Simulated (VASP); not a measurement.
Wanted: the native input for a VASP 6.6.1 run.

| Property | Result |
| --- | --- |
| Task | single point |
| Functional | PBE |
| Potentials or basis | VASP PAW PBE potentials, release 64 (Sn_d, Pt) |
| Cutoff | 520 eV |
| k mesh | 6 × 6 × 6 |
| Occupations | gaussian, width 0.1 eV |
| Spin | non-collinear spin, zero start, spin-orbit coupling |
| Starting moments | [[0.0, 0.0, 0.0], [0.0, 0.0, 0.0], [0.0, 0.0, 0.0]] μB |
| Dipole correction | no |
| Further INCAR settings | ALGO = Normal; EDIFF = 1e-06; NBANDS = 51 |

The structure of Sn2Pt lies in POSCAR:

```
Sn2Pt
1.0
    0.0000000000      3.2125000000      3.2125000000
    3.2125000000      0.0000000000      3.2125000000
    3.2125000000      3.2125000000      0.0000000000
Sn Pt
2 1
Direct
    0.2500000000      0.2500000000      0.2500000000
    0.7500000000      0.7500000000      0.7500000000
    0.0000000000      0.0000000000      0.0000000000
```

These files were run (other wordings do the same):

INCAR

```
SYSTEM = Sn2Pt
PREC = Accurate
ENCUT = 520
EDIFF = 1E-6
ISMEAR = 0
SIGMA = 0.1
LREAL = .False.
LASPH = .True.
NELM = 150
ALGO = Normal
ISIF = 2
LWAVE = .False.
LCHARG = .False.
LNONCOLLINEAR = .True.
MAGMOM = 0 0 0 0 0 0 0 0 0
LORBIT = 11
LSORBIT = .True.
GGA_COMPAT = .False.
LORBMOM = .True.
LMAXMIX = 4
GGA = PE
NBANDS = 51
```

KPOINTS

```
Automatic mesh
0
Gamma
  6 6 6
  0 0 0
```

Potentials or basis: VASP PAW PBE potentials, release 64 (Sn_d, Pt).

Launch:

```console
$ cat potpaw_PBE.64/Sn_d/POTCAR potpaw_PBE.64/Pt/POTCAR > POTCAR
$ mpirun -np 1 vasp_ncl > vasp.out
```

Results of the run:

```json
{
  "Pressure": "6.3 GPa",
  "Net moment": "0.00 μB per cell",
  "Valence electrons inside the program's atomic spheres": "Sn 12.30; Pt 9.46"
}
```

Run time: 100 s on 1 thread of Intel(R) Xeon(R) 6975P-C (Granite Rapids), with other jobs on the host, peak memory 0.42 GiB.
